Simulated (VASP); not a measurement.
# BaCd2As2 (P-3m1) in VASP: single point with PBEsol

Aim: the single point of BaCd2As2 with PBEsol.

Program: VASP 6.6.1. These are calculated values, not measurements. Logs are shortened: lines on timing, memory, paths and dates and some standing lists are left out, and cuts for length are marked.

### Step 1. The cell of the first run

The structure is trigonal, space group P-3m1 (No. 164). The conventional cell has a = 4.560 Å, b = 4.560 Å, c = 7.756 Å, α = 90.00°, β = 90.00°, γ = 120.00°. Ba (site symmetry -3m) has 6 As at 3.34 Å and 6 Cd at 3.90 Å and 6 Ba at 4.56 Å within 4.6 Å. Within 3.6 Å of Cd (site symmetry 3m) lie 4 As at 2.76 to 2.82 Å and 3 Cd at 3.31 Å. Within 3.6 Å of As (site symmetry 3m) lie 4 Cd at 2.76 to 2.82 Å and 3 Ba at 3.34 Å.

### Step 2. Single point, PBEsol

Input file INCAR:

```
ALGO = Normal
EDIFF = 1E-6
ENCUT = 500
GGA = PS
GGA_COMPAT = False
ISIF = 2
ISMEAR = 0
LASPH = True
LCHARG = False
LREAL = False
LWAVE = False
NBANDS = 30
NELM = 120
PREC = Accurate
SIGMA = 0.01
```

Input file KPOINTS:

```
k-points
0
Gamma
  6 6 4
```

Input file POSCAR:

```
BaCd2As2
1.0
    4.5604510000      0.0000000000      0.0000000000
   -2.2802250000      3.9494660000      0.0000000000
    0.0000000000      0.0000000000      7.7562880000
Ba Cd As
1 2 2
Direct
    0.0000000000      0.0000000000      0.0000000000
    0.6666666667      0.3333333333      0.3710040000
    0.3333333333      0.6666666667      0.6289960000
    0.6666666667      0.3333333333      0.7351620000
    0.3333333333      0.6666666667      0.2648380000
```

Potentials or basis: VASP PAW PBE potentials, release 64 (Ba_sv, Cd, As).

On the command line:

```
> cat potpaw_PBE.64/Ba_sv/POTCAR potpaw_PBE.64/Cd/POTCAR potpaw_PBE.64/As/POTCAR > POTCAR
> mpirun -np 1 vasp_std > vasp.out
```

OUTCAR:

```text
EDIFF = 1E-6
   ENCUT = 500
   GGA = PS
   ISIF = 2
   ISMEAR = 0
   LASPH = True
   LREAL = False
   NELM = 120
   PREC = Accurate

 ion  position               nearest neighbor table
   1  0.000  0.000  0.000-   5 3.34   4 3.34   5 3.34   4 3.34   4 3.34   5 3.34   3 3.90   2 3.90
                             3 3.90   2 3.90   3 3.90   2 3.90
   2  0.667  0.333  0.371-   5 2.76   5 2.76   5 2.76   4 2.82   3 3.31   3 3.31   3 3.31   1 3.90
                             1 3.90   1 3.90
   3  0.333  0.667  0.629-   4 2.76   4 2.76   4 2.76   5 2.82   2 3.31   2 3.31   2 3.31   1 3.90
                             1 3.90   1 3.90
   4  0.667  0.333  0.735-   3 2.76   3 2.76   3 2.76   2 2.82   1 3.34   1 3.34   1 3.34
   5  0.333  0.667  0.265-   2 2.76   2 2.76   2 2.76   3 2.82   1 3.34   1 3.34   1 3.34

  LATTYP: Found a hexagonal cell.
 ALAT       =     4.5604510000
 C/A-ratio  =     1.7007721385

  Lattice vectors:

 A1 = (   4.5604510000,   0.0000000000,   0.0000000000)
 A2 = (  -2.2802250000,   3.9494660000,   0.0000000000)
 A3 = (   0.0000000000,   0.0000000000,   7.7562880000)

Analysis of symmetry for initial positions (statically):
=====================================================================
 Subroutine PRICEL returns:
 Original cell was already a primitive cell.

 Routine SETGRP: Setting up the symmetry group for a
 hexagonal supercell.

 Subroutine GETGRP returns: Found 12 space group operations
 (whereof 12 operations were pure point group operations)
 out of a pool of 24 trial point group operations.

The static configuration has the point symmetry D_3d.

Analysis of symmetry for dynamics (positions and initial velocities):
=====================================================================
 Subroutine PRICEL returns:
 Original cell was already a primitive cell.

 Routine SETGRP: Setting up the symmetry group for a
 hexagonal supercell.

 Subroutine GETGRP returns: Found 12 space group operations
 (whereof 12 operations were pure point group operations)
 out of a pool of 24 trial point group operations.

The dynamic configuration has the point symmetry D_3d.

 Subroutine INISYM returns: Found 12 space group operations
 (whereof 12 operations are pure point group operations),
 and found     1 'primitive' translations

----------------------------------------------------------------------------------------

                                     Primitive cell
[... 96 lines left out ...]
   EDIFF  = 0.1E-05   stopping-criterion for ELM
   LREAL  =      F    real-space projection
   EDIFFG = 0.1E-04   stopping-criterion for IOM
   NSW    =      0    number of steps for IOM
   IBRION =     -1    ionic relax: 0-MD 1-quasi-New 2-CG
   NFREE  =      0    steps in history (QN), initial steepest desc. (CG)
   ISIF   =      2    stress and relaxation
   ISYM   =      2    0-nonsym 1-usesym 2-fastsym
   POTIM  = 0.5000    time-step for ionic-motion
   TEBEG  =    0.0;   TEEND  =   0.0 temperature during run
   PSTRESS=    0.0 pullay stress
   NELECT =      44.0000    total number of electrons
   NUPDOWN=      -1.0000    fix difference up-down
   EMIN   =  10.00;   EMAX   =-10.00  energy-range for DOS
   EFERMI =   0.00;   METHOD = LEGACY
   ISMEAR =     0;   SIGMA  =   0.01  broadening in eV -4-tet -1-fermi 0-gaus
   EFERMI_NEDOS =   21; number of points for ismear=-14 and -15
   IALGO  =     38    algorithm
   IMIX   =      4    mixing-type and parameters
     AMIX     =   0.40;   BMIX     =  1.00
     AMIX_MAG =   1.60;   BMIX_MAG =  1.00
  volume/ion in A,a.u.               =      27.94       188.55
  Fermi-wavevector in a.u.,A,eV,Ry     =   1.113847  2.104866 16.880150  1.240656
  Thomas-Fermi vector in A             =   2.250436
   LORBIT       =      0    0 simple, 1 ext, 2 COOP (PROOUT), +10 PAW based schemes
   GGA     = PS    functional components
   LHFCALC =     F    Hartree Fock is set to
   AEXX    =    0.0000 exact exchange contribution
   IVDW    =     0    specifies the selected vdW correction
   LEPSILON=     F    determine dielectric tensor
   LRPA    =     F    only Hartree local field effects (RPA)
 non-spin polarized calculation
 Gauss-broadening in eV      SIGMA  =   0.01
  energy-cutoff  :      500.00
  volume of cell :      139.70
 maximum number of plane-waves:      3579
 NGX is ok and might be reduce to    36
   NGX = 17   NGY = 17   NGZ = 29

 number of electron      44.0000003 magnetization

 Free energy of the ion-electron system (eV)
  ---------------------------------------------------
  ext. energy  EPLUGINS =         0.00000000
  ---------------------------------------------------
  free energy    TOTEN  =       -17.84408068 eV

  energy without entropy =      -17.84408068  energy(sigma->0) =      -17.84408068

 E-fermi :   2.5962     XC(G=0):  -9.5685

 val. band max:        2.5544541757   @ k =   0.0000   0.0000   0.0000
 cond. band min:       2.6425102221   @ k =   0.0000   0.0000   0.0000
 fundamental gap:      0.0880560464
 Fermi energy:         2.5961879338

 k-point     1 :       0.0000    0.0000    0.0000
  band No.  band energies     occupation
      1     -25.1829      2.00000
      2     -10.7260      2.00000
      3     -10.2813      2.00000
      4     -10.2813      2.00000
      5      -8.4174      2.00000
      6      -7.7408      2.00000
[... 781 lines left out ...]
     29       7.5653      0.00000
     30       7.5653      0.00000

------------------------ aborting loop because EDIFF is reached ----------------------------------------

  FORCE on cell =-STRESS in cart. coord.  units (eV):
  Direction    XX          YY          ZZ          XY          YZ          ZX
  --------------------------------------------------------------------------------------
  -------------------------------------------------------------------------------------
  Total       -1.4707572     -1.4707569     -1.5715550     -0.0000002      0.0000000      0.0000000
  in kB      -16.8675286    -16.8675251    -18.0235388     -0.0000021      0.0000000      0.0000000
  external PRESSURE =     -17.2528642 kB  Pullay stress =       0.0000000 kB

 VOLUME and BASIS-vectors are now :
 -----------------------------------------------------------------------------
  energy-cutoff  :      500.00
  volume of cell :      139.70
      direct lattice vectors                 reciprocal lattice vectors
     4.560451000  0.000000000  0.000000000     0.219276558  0.126599366  0.000000000
    -2.280225000  3.949466000  0.000000000     0.000000000  0.253198787  0.000000000
     0.000000000  0.000000000  7.756288000     0.000000000  0.000000000  0.128927652

 POSITION                                       TOTAL-FORCE (eV/Angst)
 -----------------------------------------------------------------------------------
      0.00000      0.00000      0.00000         0.000000     -0.000000      0.000000
      2.28023      1.31649      2.87761        -0.000000      0.000000     -0.008524
      0.00000      2.63298      4.87867         0.000000     -0.000000      0.008524
      2.28023      1.31649      5.70213         0.000000      0.000000      0.006828
      0.00000      2.63298      2.05416         0.000000      0.000000     -0.006828
 -----------------------------------------------------------------------------------
    total drift:                               -0.000000      0.000000     -0.000000

  FREE ENERGIE OF THE ION-ELECTRON SYSTEM (eV)
  ---------------------------------------------------
  free  energy   TOTEN  =       -17.8440806815 eV

  energy  without entropy=      -17.8440806815  energy(sigma->0) =      -17.84408068
```

Run time: 2.6 min. Hardware: 1 thread of Intel Xeon 8481C, shared host; peak memory 0.32 GiB.

Results:

- Free energy: -17.8441 eV
- Pressure: -1.7 GPa
- Largest force: 0.009 eV/Å
- Band gap on the k mesh: 0.09 eV

Forces in eV/Å, atoms in the order of the input:
```
Ba   0.000  0.000  0.000
Cd   0.000  0.000 -0.009
Cd   0.000  0.000  0.009
As   0.000  0.000  0.007
As   0.000  0.000 -0.007
```

Caveat: semilocal functionals underestimate gaps, and a narrow one can read as zero; the PAW data sets were made with another functional, which shifts forces and pressure a little; spin-orbit coupling is left out, which moves the levels of the heavy elements. A k mesh can miss the band edges.
